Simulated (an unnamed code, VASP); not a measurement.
# BeGa26As27: VASP beside the unnamed code

Aim: how closely do two programs agree when they are given the same cell, functional and k mesh? The structure shown is the end of the VASP relaxation below.

Program: the unnamed code. Level of theory: plane waves, with VASP 6.6.1 beside it; single point at PBEsol. Results are calculated unless marked as measured.

## Step 1: Starting point

The cell holds 54 atoms: 27 As, 1 Be and 26 Ga. Cell: a = 12.054 Å, b = 12.054 Å, c = 12.054 Å, α = 60.0°, β = 60.0°, γ = 60.0°. It derives from GaAs. Nearest the centre at fractional (0.000, 0.000, 0.000): Be28 at 0.01 Å, As9 at 2.29 Å, As25 at 2.29 Å, As27 at 2.29 Å, As21 at 2.30 Å, Ga35 at 3.96 Å, Ga30 at 3.97 Å, Ga39 at 3.97 Å.

## Step 2: VASP: relaxation, PBEsol

This run makes the geometry at which the two programs are then compared.

Lines of VASP's logs that name or quote its potential files are left out.

INCAR

```
SYSTEM = BeGa26As27
PREC = Normal
ENCUT = 300
EDIFF = 1E-05
NELM = 120
ISMEAR = 0
SIGMA = 0.05
LREAL = Auto
ALGO = Fast
GGA = PS
NBANDS = 152
ISPIN = 2
MAGMOM = 0 0 0 0 0 0 0 0 0.6 0 0 0 0 0 0 0 0 0 0 0 0 0 0 0 0.6 0 0.6 0.6 0 0 0 0 0 0 0 0 0 0 0 0 0 0 0 0 0 0 0 0 0 0 0 0 0 0
LORBIT = 11
LWAVE = True
LCHARG = .TRUE.
KPAR = 4
NCORE = 2
IBRION = 2
NSW = 50
ISIF = 2
EDIFFG = -0.03
POTIM = 0.4
MAXMIX = 40
ISYM = 0
```

POSCAR

```
BeGa26As27
1.0
    0.0000000000      8.5235662125      8.5235662125
    8.5235662125      0.0000000000      8.5235662125
    8.5235662125      8.5235662125      0.0000000000
As Be Ga
27 1 26
Direct
    0.2500000000      0.2500000000      0.2500000000
    0.2500000000      0.2500000000      0.5833333300
    0.2500000000      0.2500000000      0.9166666700
    0.2500000000      0.5833333300      0.2500000000
    0.2500000000      0.5833333300      0.5833333300
    0.2500000000      0.5833333300      0.9166666700
    0.2500000000      0.9166666700      0.2500000000
    0.2500000000      0.9166666700      0.5833333300
    0.2472670600      0.9167827400      0.9197304900
    0.5833333300      0.2500000000      0.2500000000
    0.5833333300      0.2500000000      0.5833333300
    0.5833333300      0.2500000000      0.9166666700
    0.5833333300      0.5833333300      0.2500000000
    0.5833333300      0.5833333300      0.5833333300
    0.5833333300      0.5833333300      0.9166666700
    0.5833333300      0.9166666700      0.2500000000
    0.5833333300      0.9166666700      0.5833333300
    0.5833333300      0.9166666700      0.9166666700
    0.9166666700      0.2500000000      0.2500000000
    0.9166666700      0.2500000000      0.5833333300
    0.9184370500      0.2543515800      0.9107789800
    0.9166666700      0.5833333300      0.2500000000
    0.9166666700      0.5833333300      0.5833333300
    0.9166666700      0.5833333300      0.9166666700
    0.9170188800      0.9227273000      0.2474729600
    0.9166666700      0.9166666700      0.5833333300
    0.9204359600      0.9135608900      0.9199451000
    0.9985296400      0.9976299100      0.0001414700
    0.0000000000      0.0000000000      0.3333333300
    0.0000000000      0.0000000000      0.6666666700
    0.0000000000      0.3333333300      0.0000000000
    0.0000000000      0.3333333300      0.3333333300
    0.0000000000      0.3333333300      0.6666666700
    0.0000000000      0.6666666700      0.0000000000
    0.0000000000      0.6666666700      0.3333333300
    0.0000000000      0.6666666700      0.6666666700
    0.3333333300      0.0000000000      0.0000000000
    0.3333333300      0.0000000000      0.3333333300
    0.3333333300      0.0000000000      0.6666666700
    0.3333333300      0.3333333300      0.0000000000
    0.3333333300      0.3333333300      0.3333333300
    0.3333333300      0.3333333300      0.6666666700
    0.3333333300      0.6666666700      0.0000000000
    0.3333333300      0.6666666700      0.3333333300
    0.3333333300      0.6666666700      0.6666666700
    0.6666666700      0.0000000000      0.0000000000
    0.6666666700      0.0000000000      0.3333333300
    0.6666666700      0.0000000000      0.6666666700
    0.6666666700      0.3333333300      0.0000000000
    0.6666666700      0.3333333300      0.3333333300
    0.6666666700      0.3333333300      0.6666666700
    0.6666666700      0.6666666700      0.0000000000
    0.6666666700      0.6666666700      0.3333333300
    0.6666666700      0.6666666700      0.6666666700
```

KPOINTS

```
Automatic mesh
0
Gamma
2 2 2
0 0 0
```

Potentials, in the order of the species: As, Be and Ga (PBE family, release 64).

Started as:

```console
mpirun -np 8 vasp_std
```

Numbers of over 12 decimals in the logs are rounded to 6 here.

Log:

```text
[banner, memory and clock lines left out]
running    8 mpi-ranks, on    1 nodes
[...]
|                                                                             |
|               ----> ADVICE to this user running VASP <----                  |
|                                                                             |
|     You enforced a specific xc type in the INCAR file but a different       |
|     [... a line on the potential file left out ...]
|     I HOPE YOU KNOW WHAT YOU ARE DOING!                                     |
|                                                                             |

 LDA part: xc-table for (Slater+PW92), standard interpolation
 POSCAR, INCAR and KPOINTS ok, starting setup
[...]
entering main loop
       N       E                     dE             d eps       ncg     rms          rms(c)
DAV:   1     0.614325572455E+03    0.61433E+03   -0.57283E+04  4864   0.744E+02
DAV:   2    -0.183022128801E+03   -0.79735E+03   -0.75980E+03  5864   0.150E+02
DAV:   3    -0.247545452562E+03   -0.64523E+02   -0.63594E+02  6080   0.437E+01
DAV:   4    -0.248857084298E+03   -0.13116E+01   -0.13028E+01  6016   0.658E+00
[...]
RMM:  12    -0.243925286749E+03   -0.47745E-03   -0.87216E-04  4909   0.601E-02    0.416E-02
RMM:  13    -0.243925338586E+03   -0.51837E-04   -0.28222E-04  4899   0.283E-02    0.125E-02
RMM:  14    -0.243925341156E+03   -0.25709E-05   -0.44945E-05  3843   0.122E-02
   1 F= -.24392534E+03 E0= -.24391946E+03  d E =-.243925E+03  mag=     0.0001
[... from here on, the cycles between the ionic steps are left out ...]
   2 F= -.24413396E+03 E0= -.24412765E+03  d E =-.208618E+00  mag=     0.0000
   3 F= -.24431264E+03 E0= -.24430548E+03  d E =-.387302E+00  mag=     0.0000
   4 F= -.24438358E+03 E0= -.24437601E+03  d E =-.709370E-01  mag=     0.0000
   5 F= -.24439569E+03 E0= -.24438798E+03  d E =-.830521E-01  mag=    -0.0000
   6 F= -.24440346E+03 E0= -.24439559E+03  d E =-.776399E-02  mag=     0.0000
   7 F= -.24440421E+03 E0= -.24439629E+03  d E =-.851956E-02  mag=     0.0000
   8 F= -.24440487E+03 E0= -.24439694E+03  d E =-.660400E-03  mag=    -0.0000
 trial-energy change:   -0.000660  1 .order   -0.000643   -0.000978   -0.000307
 step:   2.5325(harm=  2.5325)  dis= 0.00230  next Energy=  -244.404927 (dE=-0.713E-03)
 reached required accuracy - stopping structural energy minimisation
 writing wavefunctions
```

From OUTCAR (step 2):

```text
  FREE ENERGIE OF THE ION-ELECTRON SYSTEM (eV)
  ---------------------------------------------------
  free  energy   TOTEN  =      -244.4048748529 eV

  energy  without entropy=     -244.3890101843  energy(sigma->0) =     -244.39694252

 reached required accuracy - stopping structural energy minimisation

 magnetization (x)
# of ion       s       p       d       tot
------------------------------------------
    1       -0.000  -0.000   0.000  -0.000
    2       -0.000  -0.000  -0.000  -0.000
    3        0.000   0.000  -0.000   0.000
    4       -0.000  -0.000  -0.000  -0.000
    5        0.000   0.000  -0.000   0.000
    6       -0.000  -0.000  -0.000  -0.000
    7        0.000   0.000  -0.000   0.000
    8        0.000   0.000  -0.000   0.000
    9       -0.000  -0.000   0.000  -0.000
   10        0.000  -0.000  -0.000  -0.000
   11        0.000   0.000  -0.000   0.000
   12       -0.000  -0.000  -0.000  -0.000
   13        0.000   0.000  -0.000   0.000
[...]
--------------------------------------------------
tot         -0.000  -0.000  -0.000  -0.000

[... 1 further part left out ...]
```

The PAW data sets were made with PBE, which is usual practice but a small mismatch for other functionals. The data set Ga keeps the semicore shell frozen, which is cheaper and a little less accurate.

[end of part 1 of 2]

[Lines on the potential files, build, host, timing and source positions are cut from VASP's logs without a mark.]

[Logs are printed without paths, hosts, clocks, repeated set-up lines and the standing remarks that a program may print on its own settings, such as how far it seeks lower states.]

[Hosts, paths, dates, database ids (printed as entryN), source tags and the programs' standing remarks are cut or masked in the printed files.]
